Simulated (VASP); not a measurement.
# KMnF3 (Pm-3m) in VASP: further runs

KMnF3 is run at these levels: r2SCAN+U; tasks: single point.

Everything below comes from runs of VASP 6.6.1. Logs are shortened: lines on timing, memory, paths and dates and some standing lists are left out, and cuts for length are marked.

### Step 1. The cell of the first run

The structure is cubic, space group Pm-3m (No. 221). The conventional cell has a = 4.187 Å, b = 4.187 Å, c = 4.187 Å, α = 90.00°, β = 90.00°, γ = 90.00°. K (site symmetry m-3m) has 12 F at 2.96 Å and 8 Mn at 3.63 Å within 3.9 Å. Within 2.8 Å of Mn (site symmetry m-3m) lie 6 F at 2.09 Å. F (site symmetry 4/mmm) has 2 Mn at 2.09 Å within 2.8 Å.

### Step 2. Single point, r2SCAN+U, collinear spin, ferromagnetic start

POSCAR reads:

```
KMnF3
1.0
    4.1868998500      0.0000000000      0.0000000000
    0.0000000000      4.1868998500      0.0000000000
    0.0000000000      0.0000000000      4.1868998500
K Mn F
1 1 3
Direct
    0.5000000000      0.5000000000      0.5000000000
    0.0000000000      0.0000000000      0.0000000000
    0.5000000000      0.0000000000      0.0000000000
    0.0000000000      0.5000000000      0.0000000000
    0.0000000000      0.0000000000      0.5000000000
```

INCAR.step1 reads:

```
SYSTEM = KMnF3
PREC = Accurate
ENCUT = 520
ISMEAR = 0
SIGMA = 0.05
LREAL = .False.
LASPH = .True.
NELM = 150
ISPIN = 2
MAGMOM = 0 2.5 0 0 0
NUPDOWN = 2.5
LMAXMIX = 4
LDAU = .True.
LDAUTYPE = 2
LDAUL = -1 2 -1
LDAUU = 0 2.5 0
LDAUJ = 0 0 0
NBANDS = 34
GGA = PE
ALGO = Normal
EDIFF = 1E-4
LWAVE = .True.
LCHARG = .False.
```

INCAR.step2 reads:

```
SYSTEM = KMnF3
PREC = Accurate
ENCUT = 520
EDIFF = 1E-6
ISMEAR = 0
SIGMA = 0.05
LREAL = .False.
LASPH = .True.
NELM = 150
ALGO = Normal
ISIF = 2
LWAVE = .False.
LCHARG = .False.
ISPIN = 2
MAGMOM = 0 2.5 0 0 0
LORBIT = 11
NUPDOWN = 2.5
LMAXMIX = 4
LDAU = .True.
LDAUTYPE = 2
LDAUL = -1 2 -1
LDAUU = 0 2.5 0
LDAUJ = 0 0 0
LDAUPRINT = 1
METAGGA = R2SCAN
LMIXTAU = .True.
NBANDS = 34
ISTART = 1
```

KPOINTS reads:

```
regular mesh
0
Gamma
  5 5 5
  0 0 0
```

Potentials or basis: VASP PAW PBE potentials, release 64 (K_sv, Mn_pv, F).

On the command line:

```console
$ cat potpaw_PBE.64/K_sv/POTCAR potpaw_PBE.64/Mn_pv/POTCAR potpaw_PBE.64/F/POTCAR > POTCAR
$ cp INCAR.step1 INCAR
$ mpirun -np 1 vasp_std > vasp.out
$ cp INCAR.step2 INCAR
$ mpirun -np 1 vasp_std > vasp.out
```

OUTCAR:

```text
SYSTEM = KMnF3
   PREC = Accurate
   ENCUT = 520
   EDIFF = 1E-6
   ISMEAR = 0
   LREAL = .False.
   LASPH = .True.
   NELM = 150
   ISIF = 2
   ISPIN = 2
   LORBIT = 11
   NUPDOWN = 2.5
   METAGGA = R2SCAN
   ISTART = 1

 ion  position               nearest neighbor table
   1  0.500  0.500  0.500-
   2  0.000  0.000  0.000-   3 2.09   4 2.09   5 2.09   5 2.09   4 2.09   3 2.09
   3  0.500  0.000  0.000-   2 2.09   2 2.09
   4  0.000  0.500  0.000-   2 2.09   2 2.09
   5  0.000  0.000  0.500-   2 2.09   2 2.09

  LATTYP: Found a simple cubic cell.
 ALAT       =     4.1868998500

  Lattice vectors:

 A1 = (   4.1868998500,   0.0000000000,   0.0000000000)
 A2 = (   0.0000000000,   4.1868998500,   0.0000000000)
 A3 = (   0.0000000000,   0.0000000000,   4.1868998500)

Analysis of symmetry for initial positions (statically):
=====================================================================
 Subroutine PRICEL returns:
 Original cell was already a primitive cell.

 Routine SETGRP: Setting up the symmetry group for a
 simple cubic supercell.

 Subroutine GETGRP returns: Found 48 space group operations
 (whereof 48 operations were pure point group operations)
 out of a pool of 48 trial point group operations.

The static configuration has the point symmetry O_h .

Analysis of symmetry for dynamics (positions and initial velocities):
=====================================================================
 Subroutine PRICEL returns:
 Original cell was already a primitive cell.

 Routine SETGRP: Setting up the symmetry group for a
 simple cubic supercell.

 Subroutine GETGRP returns: Found 48 space group operations
 (whereof 48 operations were pure point group operations)
 out of a pool of 48 trial point group operations.

The dynamic configuration has the point symmetry O_h .

Analysis of structural, dynamic, and magnetic symmetry:
=====================================================================
 Subroutine PRICEL returns:
 Original cell was already a primitive cell.

 Routine SETGRP: Setting up the symmetry group for a
 simple cubic supercell.

 Subroutine GETGRP returns: Found 48 space group operations
 (whereof 48 operations were pure point group operations)
 out of a pool of 48 trial point group operations.

The overall configuration has the point symmetry O_h .

 Subroutine INISYM returns: Found 48 space group operations
 (whereof 48 operations are pure point group operations),
 and found     1 'primitive' translations

----------------------------------------------------------------------------------------

                                     Primitive cell

  volume of cell :      73.3969

  direct lattice vectors                    reciprocal lattice vectors
     4.186899850  0.000000000  0.000000000     0.238840201  0.000000000  0.000000000
     0.000000000  4.186899850  0.000000000     0.000000000  0.238840201  0.000000000
     0.000000000  0.000000000  4.186899850     0.000000000  0.000000000  0.238840201

  length of vectors
     4.186899850  4.186899850  4.186899850     0.238840201  0.238840201  0.238840201

  position of ions in fractional coordinates (direct lattice)
     0.500000000  0.500000000  0.500000000
     0.000000000  0.000000000  0.000000000
     0.500000000  0.000000000  0.000000000
     0.000000000  0.500000000  0.000000000
     0.000000000  0.000000000  0.500000000

  ion indices of the primitive-cell ions
   primitive index   ion index
                 1           1
                 2           2
                 3           3
                 4           4
                 5           5

[... 74 lines left out ...]
   IMIX   =      4    mixing-type and parameters
     AMIX     =   0.40;   BMIX     =  1.00
     AMIX_MAG =   1.60;   BMIX_MAG =  1.00
  volume/ion in A,a.u.               =      14.68        99.06
  Fermi-wavevector in a.u.,A,eV,Ry     =   1.369846  2.588634 25.531034  1.876478
  Thomas-Fermi vector in A             =   2.495685
   LORBIT       =     11    0 simple, 1 ext, 2 COOP (PROOUT), +10 PAW based schemes
 LDA+U is selected, type is set to LDAUTYPE =  2
   angular momentum for each species LDAUL =    -1    2   -1
   U (eV)           for each species LDAUU =   0.0  2.5  0.0
   J (eV)           for each species LDAUJ =   0.0  0.0  0.0
   METAGGA = R2SCAN    functional components
   LHFCALC =     F    Hartree Fock is set to
   AEXX    =    0.0000 exact exchange contribution
   IVDW    =     0    specifies the selected vdW correction
   LEPSILON=     F    determine dielectric tensor
   LRPA    =     F    only Hartree local field effects (RPA)
 spin polarized calculation
 Gauss-broadening in eV      SIGMA  =   0.05
  energy-cutoff  :      520.00
  volume of cell :       73.40
 maximum number of plane-waves:      1993
 NGX is ok and might be reduce to    32
   NGX = 15   NGY = 15   NGZ = 15

atom =   2  type =  2  l = 2

 onsite density matrix

spin component  1

  0.9441  0.0000  0.0000  0.0000 -0.0000
  0.0000  0.9441  0.0000  0.0000 -0.0000
  0.0000  0.0000  0.4617 -0.0000 -0.0000
  0.0000  0.0000 -0.0000  0.9441  0.0000
 -0.0000 -0.0000 -0.0000  0.0000  0.4617

spin component  2

  0.3907 -0.0000 -0.0000 -0.0000  0.0000
 -0.0000  0.3907 -0.0000 -0.0000  0.0000
 -0.0000 -0.0000  0.0685 -0.0000  0.0000
 -0.0000 -0.0000 -0.0000  0.3907  0.0000
  0.0000  0.0000  0.0000  0.0000  0.0685

 occupancies and eigenvectors

  o =  0.0685  v =  0.0000  0.0000  0.0000  0.0000  0.0000  0.0000  0.0000 -0.0080  0.0000  1.0000      0.0000  0.0000  0.0000  0.0000  0.0000  0.0000  0.0000  0.0000  0.0000  0.0000
  o =  0.0685  v =  0.0000  0.0000  0.0000  0.0000  0.0000  0.0000 -0.0000 -1.0000 -0.0000 -0.0080      0.0000  0.0000  0.0000  0.0000  0.0000  0.0000  0.0000  0.0000  0.0000  0.0000
  o =  0.3907  v =  0.0000  0.0000  0.0000  0.0000  0.0000  0.0000  0.5395 -0.0000 -0.8420  0.0000      0.0000  0.0000  0.0000  0.0000  0.0000  0.0000  0.0000  0.0000  0.0000  0.0000
  o =  0.3907  v =  0.0000  0.0000  0.0000  0.0000  0.0000  0.0000  0.8420 -0.0000  0.5395  0.0000      0.0000  0.0000  0.0000  0.0000  0.0000  0.0000  0.0000  0.0000  0.0000  0.0000
  o =  0.3907  v =  0.0000  0.0000  0.0000  0.0000  0.0000  1.0000  0.0000  0.0000  0.0000  0.0000      0.0000  0.0000  0.0000  0.0000  0.0000  0.0000  0.0000  0.0000  0.0000  0.0000
  o =  0.4617  v =  0.0000  0.0000  0.0078 -0.0000  1.0000  0.0000  0.0000  0.0000  0.0000  0.0000      0.0000  0.0000  0.0000  0.0000  0.0000  0.0000  0.0000  0.0000  0.0000  0.0000
  o =  0.4617  v =  0.0000 -0.0000 -1.0000 -0.0000  0.0078  0.0000  0.0000  0.0000  0.0000  0.0000      0.0000  0.0000  0.0000  0.0000  0.0000  0.0000  0.0000  0.0000  0.0000  0.0000
  o =  0.9441  v =  1.0000  0.0000  0.0000  0.0000  0.0000  0.0000  0.0000  0.0000  0.0000  0.0000      0.0000  0.0000  0.0000  0.0000  0.0000  0.0000  0.0000  0.0000  0.0000  0.0000
  o =  0.9441  v =  0.0000 -0.9999  0.0000  0.0111  0.0000  0.0000  0.0000  0.0000  0.0000  0.0000      0.0000  0.0000  0.0000  0.0000  0.0000  0.0000  0.0000  0.0000  0.0000  0.0000
  o =  0.9441  v =  0.0000 -0.0111  0.0000 -0.9999 -0.0000  0.0000  0.0000  0.0000  0.0000  0.0000      0.0000  0.0000  0.0000  0.0000  0.0000  0.0000  0.0000  0.0000  0.0000  0.0000

 number of electron      42.9999959 magnetization       2.4999995

 Free energy of the ion-electron system (eV)
  ---------------------------------------------------
  ext. energy  EPLUGINS =         0.00000000
  ---------------------------------------------------
  free energy    TOTEN  =       -40.23654710 eV

  energy without entropy =      -40.22425908  energy(sigma->0) =      -40.23040309

 E-fermi :   4.2850     XC(G=0): -10.0093

 val. band max:        4.1886271707   @ k =   0.4000   0.2000   0.2000
 cond. band min:       2.6036034054   @ k =   0.2000   0.2000   0.2000
 fundamental gap:     -1.5850237653
 Fermi energy:         2.6017364716

 spin component 1

 k-point     1 :       0.0000    0.0000    0.0000
  band No.  band energies     occupation
      1     -48.5017      1.00000
      2     -48.5016      1.00000
      3     -48.5015      1.00000
      4     -29.1617      1.00000
      5     -23.3832      1.00000
      6     -22.9845      1.00000
[... 349 lines left out ...]
     32      12.9305      0.00000
     33      13.2947      0.00000
 Fermi energy:         4.2850407185

 spin component 2

 k-point     1 :       0.0000    0.0000    0.0000
  band No.  band energies     occupation
      1     -45.1270      1.00000
      2     -45.1254      1.00000
      3     -45.1254      1.00000
      4     -29.1638      1.00000
      5     -23.3828      1.00000
      6     -22.9744      1.00000
[... 349 lines left out ...]
     32      13.0411      0.00000
     33      13.4100      0.00000
 [bands above 33 left out]

------------------------ aborting loop because EDIFF is reached ----------------------------------------

  FORCE on cell =-STRESS in cart. coord.  units (eV):
  Direction    XX          YY          ZZ          XY          YZ          ZX
  --------------------------------------------------------------------------------------
  -------------------------------------------------------------------------------------
  Total       -3.7064668     -3.7064668     -3.7064668      0.0000000      0.0000000      0.0000000
  in kB      -80.9082811    -80.9082811    -80.9082811      0.0000000      0.0000000      0.0000000
  external PRESSURE =     -80.9082811 kB  Pullay stress =       0.0000000 kB

 VOLUME and BASIS-vectors are now :
 -----------------------------------------------------------------------------
  energy-cutoff  :      520.00
  volume of cell :       73.40
      direct lattice vectors                 reciprocal lattice vectors
     4.186899850  0.000000000  0.000000000     0.238840201  0.000000000  0.000000000
     0.000000000  4.186899850  0.000000000     0.000000000  0.238840201  0.000000000
     0.000000000  0.000000000  4.186899850     0.000000000  0.000000000  0.238840201

 POSITION                                       TOTAL-FORCE (eV/Angst)
 -----------------------------------------------------------------------------------
      2.09345      2.09345      2.09345         0.000000      0.000000      0.000000
      0.00000      0.00000      0.00000         0.000000      0.000000      0.000000
      2.09345      0.00000      0.00000         0.000000      0.000000      0.000000
      0.00000      2.09345      0.00000         0.000000      0.000000      0.000000
      0.00000      0.00000      2.09345         0.000000      0.000000      0.000000
 -----------------------------------------------------------------------------------
    total drift:                                0.000000      0.000000     -0.000000

  FREE ENERGIE OF THE ION-ELECTRON SYSTEM (eV)
  ---------------------------------------------------
  free  energy   TOTEN  =       -40.2365470975 eV

  energy  without entropy=      -40.2242590849  energy(sigma->0) =      -40.23040309

 total charge

# of ion       s       p       d       tot
------------------------------------------
    1        1.953   5.675   0.017   7.645
    2        0.164   6.143   5.043  11.350
    3        1.735   4.372   0.000   6.107
    4        1.735   4.372   0.000   6.107
    5        1.735   4.372   0.000   6.107
--------------------------------------------------
tot          7.324  24.932   5.060  37.316

 magnetization (x)

# of ion       s       p       d       tot
------------------------------------------
    1       -0.000  -0.000  -0.001  -0.002
    2        0.010   0.009   2.443   2.462
    3        0.003  -0.006   0.000  -0.003
    4        0.003  -0.006   0.000  -0.003
    5        0.003  -0.006   0.000  -0.003
--------------------------------------------------
tot          0.019  -0.009   2.441   2.452
```

Wall time 3.3 min (1 thread of Intel Xeon 8259CL, shared host); peak memory 0.23 GiB.

What came out:

```
Free energy                                           : -40.2365 eV
Pressure                                              : -8.1 GPa
Net moment                                            : 2.50 μB per cell
Site moments                                          : K -0.00; Mn +2.46; F -0.00 μB
Valence electrons inside the program's atomic spheres : K 7.64; Mn 11.35; F 6.11
```

Eigenvalues of the final occupation matrices:
```tsv
site	spin	trace	eigenvalues
site 2 d	1	3.76	0.46 0.46 0.94 0.94 0.94
site 2 d	2	1.31	0.07 0.07 0.39 0.39 0.39
```

Caveat: the cell stands under tension; the PAW data sets were made with another functional, which shifts forces and pressure a little; the total moment is fixed, so each spin has its own Fermi level and the state may be an excited one; a cell with one magnetic atom can't hold antiferromagnetic order, which such compounds often take. The state reached can hang on the start; a lower one may exist.

### Step 3. Single point, r2SCAN+U, collinear spin, ferromagnetic start

POSCAR is that of step 2.

INCAR.step1 reads:

```
ALGO = Normal ; EDIFF = 1E-4
ENCUT = 520 ; GGA = PE
ISMEAR = 0 ; ISPIN = 2
LASPH = True ; LCHARG = False
LDAU = True ; LDAUJ = 0 0 0
LDAUL = -1 2 -1 ; LDAUTYPE = 2
LDAUU = 0 2.5 0 ; LMAXMIX = 4
LREAL = False ; LWAVE = True
MAGMOM = 0.02 4.69 0.17 0.17 0.17 ; NBANDS = 34
NELM = 150 ; NUPDOWN = 5.5
PREC = Accurate ; SIGMA = 0.05
```

INCAR.step2 reads:

```
ALGO = Normal ; EDIFF = 1E-7
ENCUT = 520 ; ISIF = 2
ISMEAR = 0 ; ISPIN = 2
ISTART = 1 ; LASPH = True
LCHARG = False ; LDAU = True
LDAUJ = 0 0 0 ; LDAUL = -1 2 -1
LDAUPRINT = 1 ; LDAUTYPE = 2
LDAUU = 0 2.5 0 ; LMAXMIX = 4
LMIXTAU = True ; LORBIT = 11
LREAL = False ; LWAVE = False
MAGMOM = 0.02 4.69 0.17 0.17 0.17 ; METAGGA = R2SCAN
NBANDS = 34 ; NELM = 150
NUPDOWN = 5.5 ; PREC = Accurate
SIGMA = 0.05
```

KPOINTS reads:

```
k-points
0
Gamma
  5 5 5
```

Potentials or basis: VASP PAW PBE potentials, release 64 (K_sv, Mn_pv, F).

On the command line:

```console
$ cat potpaw_PBE.64/K_sv/POTCAR potpaw_PBE.64/Mn_pv/POTCAR potpaw_PBE.64/F/POTCAR > POTCAR
$ cp INCAR.step1 INCAR
$ mpirun -np 1 vasp_std > vasp.out
$ cp INCAR.step2 INCAR
$ mpirun -np 1 vasp_std > vasp.out
```

Run time: 4.4 min. Hardware: 1 thread of Intel Xeon 8259CL, shared host; peak memory 0.23 GiB.

Results (log left out):

- Free energy: -42.6156 eV
- Pressure: 4.7 GPa
- Net moment: 5.50 μB per cell
- Site moments: K +0.01; Mn +4.72; F +0.14 μB
- Valence electrons inside the program's atomic spheres: K 7.65; Mn 11.32; F 6.11

Eigenvalues of the final occupation matrices:
| site | spin | trace | eigenvalues |
| --- | --- | --- | --- |
| site 2 d | 1 | 4.81 | 0.95 0.95 0.95 0.99 0.99 |
| site 2 d | 2 | 0.16 | 0.01 0.01 0.01 0.06 0.06 |

Caveat: the cell stands under pressure; the PAW data sets were made with another functional, which shifts forces and pressure a little; the total moment is fixed, so each spin has its own Fermi level and the state may be an excited one; a cell with one magnetic atom can't hold antiferromagnetic order, which such compounds often take.
